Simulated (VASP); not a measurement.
# Ca2CuS2O2 (P4/mmm) in VASP: reference runs, part 2 of 2

VASP 6.6.1.

## Step 4: Equation of state, PBE, 15.52 Å³/atom (volume scaled by 0.94)

The input, INCAR:

```
SYSTEM = Ca2CuS2O2
PREC     = Accurate       ! precision mode
ENCUT    = 520            ! plane-wave cutoff, eV
EDIFF    = 1E-7           ! SCF threshold, eV
ISMEAR   = -1             ! smearing method
SIGMA    = 0.05           ! smearing width, eV
LREAL    = .FALSE.        ! projectors in reciprocal space
LASPH    = .TRUE.         ! aspherical terms in the spheres
NELM     = 60             ! most SCF steps
ALGO     = Normal         ! electronic algorithm
ISIF     = 2              ! what is computed and relaxed
LWAVE    = .FALSE.        ! write WAVECAR
LCHARG   = .FALSE.        ! write CHGCAR
GGA      = PE             ! functional
NBANDS   = 36             ! bands
```

The input, KPOINTS:

```
Automatic mesh
0
G
  7 7 4
  0 0 0
```

The input, POSCAR:

```
Ca2CuS2O2
1.0
    3.7836503653      0.0000000000      0.0000000000
    0.0000000000      3.7836503653      0.0000000000
    0.0000000000      0.0000000000      7.5873587358
Cu Ca S O
1 2 2 2
Direct
    0.0000000000      0.0000000000      0.5000000000
    0.5000000000      0.5000000000      0.2918880000
    0.5000000000      0.5000000000      0.7081120000
    0.0000000000      0.0000000000      0.1383120000
    0.0000000000      0.0000000000      0.8616880000
    0.5000000000      0.0000000000      0.5000000000
    0.0000000000      0.5000000000      0.5000000000
```

Launch:

```
$ cat potpaw_PBE.64/Cu/POTCAR potpaw_PBE.64/Ca_sv/POTCAR potpaw_PBE.64/S/POTCAR potpaw_PBE.64/O/POTCAR > POTCAR
$ mpirun -np 1 vasp_std > vasp.out
```

Wall time 3.7 min (1 thread of Intel Xeon Platinum 8259CL at 2.50GHz (Skylake/Cascade Lake), shared host); peak memory 0.27 GiB.

It converged, with:

```yaml
Free_energy: -36.7671 eV
Pressure: 6.6 GPa
Largest_force: 0.273 eV/Å
Band_gap_on_the_k_mesh: none (metal or under the smearing width)
```

Caveat: an odd number of electrons without spin polarisation forces a metal; a magnetic or distorted state may lie lower; the run has no spin polarisation; semilocal functionals often make such compounds metallic where correlation or magnetic order opens a gap, which also shifts bond lengths.

## Step 5: Equation of state, PBE, 15.85 Å³/atom (volume scaled by 0.96)

The input, INCAR:

```
SYSTEM = Ca2CuS2O2
PREC = Accurate
ENCUT = 520
EDIFF = 1E-7
ISMEAR = -1
SIGMA = 0.05
LREAL = .False.
LASPH = .True.
NELM = 60
ALGO = Normal
ISIF = 2
LWAVE = .False.
LCHARG = .False.
GGA = PE
NBANDS = 36
```

The input, KPOINTS:

```
Automatic mesh
0
Gamma
  7 7 4
  0 0 0
```

POSCAR, as its differences from that of step 4:

```diff
@@ -2,5 +2,5 @@
 1.0
-    3.7836503653      0.0000000000      0.0000000000
-    0.0000000000      3.7836503653      0.0000000000
-    0.0000000000      0.0000000000      7.5873587358
+    3.8102966684      0.0000000000      0.0000000000
+    0.0000000000      3.8102966684      0.0000000000
+    0.0000000000      0.0000000000      7.6407926001
 Cu Ca S O
```

Launch:

```
$ cat potpaw_PBE.64/Cu/POTCAR potpaw_PBE.64/Ca_sv/POTCAR potpaw_PBE.64/S/POTCAR potpaw_PBE.64/O/POTCAR > POTCAR
$ mpirun -np 1 vasp_std > vasp.out
```

It took 4.4 min on 1 thread of Intel Xeon Platinum 8259CL at 2.50GHz (Skylake/Cascade Lake), shared host; peak memory 0.27 GiB.

Results (log left out):

```
Free energy            : -36.8475 eV
Pressure               : 4.3 GPa
Largest force          : 0.161 eV/Å
Band gap on the k mesh : none (metal or under the smearing width)
```

Caveat: an odd number of electrons without spin polarisation forces a metal; a magnetic or distorted state may lie lower; the run has no spin polarisation; semilocal functionals often make such compounds metallic where correlation or magnetic order opens a gap, which also shifts bond lengths.

## Step 6: Equation of state, PBE, 16.18 Å³/atom (volume scaled by 0.98)

The input, INCAR:

```
ALGO = Normal
EDIFF = 1E-7
ENCUT = 520
GGA = PE
ISIF = 2
ISMEAR = -1
LASPH = T
LCHARG = F
LREAL = F
LWAVE = F
NBANDS = 36
NELM = 60
PREC = Accurate
SIGMA = 0.05
```

The input, KPOINTS:

```
k-points
0
Gamma
  7 7 4
```

POSCAR, as its differences from that of step 5:

```diff
@@ -2,5 +2,5 @@
 1.0
-    3.8102966684      0.0000000000      0.0000000000
-    0.0000000000      3.8102966684      0.0000000000
-    0.0000000000      0.0000000000      7.6407926001
+    3.8365754068      0.0000000000      0.0000000000
+    0.0000000000      3.8365754068      0.0000000000
+    0.0000000000      0.0000000000      7.6934893867
 Cu Ca S O
```

Potentials or basis: VASP PAW PBE potentials, release 64 (Cu, Ca_sv, S, O).

Launch:

```
$ cat potpaw_PBE.64/Cu/POTCAR potpaw_PBE.64/Ca_sv/POTCAR potpaw_PBE.64/S/POTCAR potpaw_PBE.64/O/POTCAR > POTCAR
$ mpirun -np 1 vasp_std > vasp.out
```

Run time: 4.8 min. Hardware: 1 thread of Intel Xeon Platinum 8259CL at 2.50GHz (Skylake/Cascade Lake), shared host; peak memory 0.29 GiB.

The run converged. Its results:

| Quantity | Value |
| --- | --- |
| Free energy | -36.8960 eV |
| Pressure | 2.2 GPa |
| Largest force | 0.067 eV/Å |
| Band gap on the k mesh | none (metal or under the smearing width) |

Caveat: an odd number of electrons without spin polarisation forces a metal; a magnetic or distorted state may lie lower; the run has no spin polarisation; semilocal functionals often make such compounds metallic where correlation or magnetic order opens a gap, which also shifts bond lengths.

## Step 7: Equation of state, PBE, 16.84 Å³/atom (volume scaled by 1.02)

The input, INCAR:

```
SYSTEM = Ca2CuS2O2
PREC = Accurate
ENCUT = 520
EDIFF = 1E-7
ISMEAR = -1
SIGMA = 0.05
LREAL = .False.
LASPH = .True.
NELM = 60
ALGO = Normal
ISIF = 2
LWAVE = .False.
LCHARG = .False.
GGA = PE
NBANDS = 36
```

The input, KPOINTS:

```
Automatic mesh
0
Gamma
  7 7 4
  0 0 0
```

POSCAR, as its differences from that of step 6:

```diff
@@ -2,5 +2,5 @@
 1.0
-    3.8365754068      0.0000000000      0.0000000000
-    0.0000000000      3.8365754068      0.0000000000
-    0.0000000000      0.0000000000      7.6934893867
+    3.8880792091      0.0000000000      0.0000000000
+    0.0000000000      3.8880792091      0.0000000000
+    0.0000000000      0.0000000000      7.7967700247
 Cu Ca S O
```

Launch:

```
$ cat potpaw_PBE.64/Cu/POTCAR potpaw_PBE.64/Ca_sv/POTCAR potpaw_PBE.64/S/POTCAR potpaw_PBE.64/O/POTCAR > POTCAR
$ mpirun -np 1 vasp_std > vasp.out
```

Run time: 5 min. Hardware: 1 thread of Intel Xeon Platinum 8259CL at 2.50GHz (Skylake/Cascade Lake), shared host; peak memory 0.3 GiB.

Results (log left out):

| Item | Value |
| --- | --- |
| Free energy | -36.9101 eV |
| Pressure | -1.4 GPa |
| Largest force | 0.236 eV/Å |
| Band gap on the k mesh | none (metal or under the smearing width) |

Caveat: an odd number of electrons without spin polarisation forces a metal; a magnetic or distorted state may lie lower; the run has no spin polarisation; semilocal functionals often make such compounds metallic where correlation or magnetic order opens a gap, which also shifts bond lengths.

## Step 8: Equation of state, PBE, 17.17 Å³/atom (volume scaled by 1.04)

The input, INCAR:

```
SYSTEM = Ca2CuS2O2
PREC     = Accurate       ! precision mode
ENCUT    = 520            ! plane-wave cutoff, eV
EDIFF    = 1E-7           ! SCF threshold, eV
ISMEAR   = -1             ! smearing method
SIGMA    = 0.05           ! smearing width, eV
LREAL    = .FALSE.        ! projectors in reciprocal space
LASPH    = .TRUE.         ! aspherical terms in the spheres
NELM     = 60             ! most SCF steps
ALGO     = Normal         ! electronic algorithm
ISIF     = 2              ! what is computed and relaxed
LWAVE    = .FALSE.        ! write WAVECAR
LCHARG   = .FALSE.        ! write CHGCAR
GGA      = PE             ! functional
NBANDS   = 36             ! bands
```

The input, KPOINTS:

```
Automatic mesh
0
G
  7 7 4
  0 0 0
```

POSCAR, as its differences from that of step 7:

```diff
@@ -2,5 +2,5 @@
 1.0
-    3.8880792091      0.0000000000      0.0000000000
-    0.0000000000      3.8880792091      0.0000000000
-    0.0000000000      0.0000000000      7.7967700247
+    3.9133271841      0.0000000000      0.0000000000
+    0.0000000000      3.9133271841      0.0000000000
+    0.0000000000      0.0000000000      7.8473998201
 Cu Ca S O
```

Launch:

```
$ cat potpaw_PBE.64/Cu/POTCAR potpaw_PBE.64/Ca_sv/POTCAR potpaw_PBE.64/S/POTCAR potpaw_PBE.64/O/POTCAR > POTCAR
$ mpirun -np 1 vasp_std > vasp.out
```

Wall time 4.1 min (1 thread of Intel Xeon Platinum 8259CL at 2.50GHz (Skylake/Cascade Lake), shared host); peak memory 0.3 GiB.

The run converged. Its results:

| Item | Value |
| --- | --- |
| Free energy | -36.8812 eV |
| Pressure | -2.9 GPa |
| Largest force | 0.312 eV/Å |
| Band gap on the k mesh | none (metal or under the smearing width) |

Caveat: an odd number of electrons without spin polarisation forces a metal; a magnetic or distorted state may lie lower; the run has no spin polarisation; semilocal functionals often make such compounds metallic where correlation or magnetic order opens a gap, which also shifts bond lengths.

## Step 9: Equation of state, PBE, 17.50 Å³/atom (volume scaled by 1.06)

The input, INCAR:

```
SYSTEM = Ca2CuS2O2
ALGO = Normal
EDIFF = 1E-7
ENCUT = 520
GGA = PE
ISIF = 2
ISMEAR = -1
LASPH = .True.
LCHARG = .False.
LREAL = .False.
LWAVE = .False.
NBANDS = 36
NELM = 80
PREC = Accurate
SIGMA = 0.05
```

The input, KPOINTS:

```
k-points
0
Gamma
  7 7 4
  0 0 0
```

POSCAR, as its differences from that of step 8:

```diff
@@ -2,5 +2,5 @@
 1.0
-    3.9133271841      0.0000000000      0.0000000000
-    0.0000000000      3.9133271841      0.0000000000
-    0.0000000000      0.0000000000      7.8473998201
+    3.9382535070      0.0000000000      0.0000000000
+    0.0000000000      3.9382535070      0.0000000000
+    0.0000000000      0.0000000000      7.8973846061
 Cu Ca S O
```

Potentials or basis: VASP PAW PBE potentials, release 64 (Cu, Ca_sv, S, O).

Launch:

```
$ cat potpaw_PBE.64/Cu/POTCAR potpaw_PBE.64/Ca_sv/POTCAR potpaw_PBE.64/S/POTCAR potpaw_PBE.64/O/POTCAR > POTCAR
$ mpirun -np 1 vasp_std > vasp.out
```

Wall time 3.2 min (1 thread of Intel Xeon Platinum 8259CL at 2.50GHz (Skylake/Cascade Lake), shared host); peak memory 0.29 GiB.

Results (log left out):

```yaml
Free_energy: -36.8317 eV
Pressure: -4.2 GPa
Largest_force: 0.383 eV/Å
Band_gap_on_the_k_mesh: none (metal or under the smearing width)
```

Caveat: an odd number of electrons without spin polarisation forces a metal; a magnetic or distorted state may lie lower; the run has no spin polarisation; semilocal functionals often make such compounds metallic where correlation or magnetic order opens a gap, which also shifts bond lengths.

## Step 10: Equation of state, PBE

Potentials or basis: VASP PAW PBE potentials, release 64 (Cu, Ca_sv, S, O).

This step only gathers the single runs of the series.

Results:

```yaml
Equilibrium_volume: 16.59 Å³/atom
Bulk_modulus_at_fixed_shape_and_positions: 87 GPa
Pressure_derivative_of_the_bulk_modulus: 4.4
```

Energy against volume, from the lowest point:
```csv
volume (Å³/atom),energy (meV/atom)
15.517,21.25
15.847,9.76
16.178,2.84
16.508,0.00
16.838,0.82
17.168,4.95
17.498,12.03
```

Caveat: the cell was scaled at fixed shape and fractional positions, which overstates the stiffness of a crystal with free parameters, most of all of layers and chains; the run has no spin polarisation.

## Step 11: Overview

| task | cell | gap on the mesh (eV) | pressure (GPa) | largest force (eV/Å) |
| --- | --- | --- | --- | --- |
| single point | as given | none | 0.3 | 0.15 |
| single point | atoms moved at random, drawn with an rms of 0.05 Å | none | 0.1 | 0.56 |
| equation of state | as given | - | - | - |

Alike in all rows: level PBE; potentials or basis VASP PAW PBE potentials, release 64 (Cu, Ca_sv, S, O); no spin polarisation; k mesh 7 × 7 × 4; cutoff (eV) 520; smearing fermi-dirac 0.05 eV.

Caveats: the run has no spin polarisation; an odd number of electrons without spin polarisation forces a metal (some runs); a magnetic or distorted state may lie lower (some runs); semilocal functionals often make such compounds metallic where correlation or magnetic order opens a gap, which also shifts bond lengths (some runs); the cell was scaled at fixed shape and fractional positions, which overstates the stiffness of a crystal with free parameters, most of all of layers and chains (some runs).

Absolute energies hang on the potentials; compare differences alone.
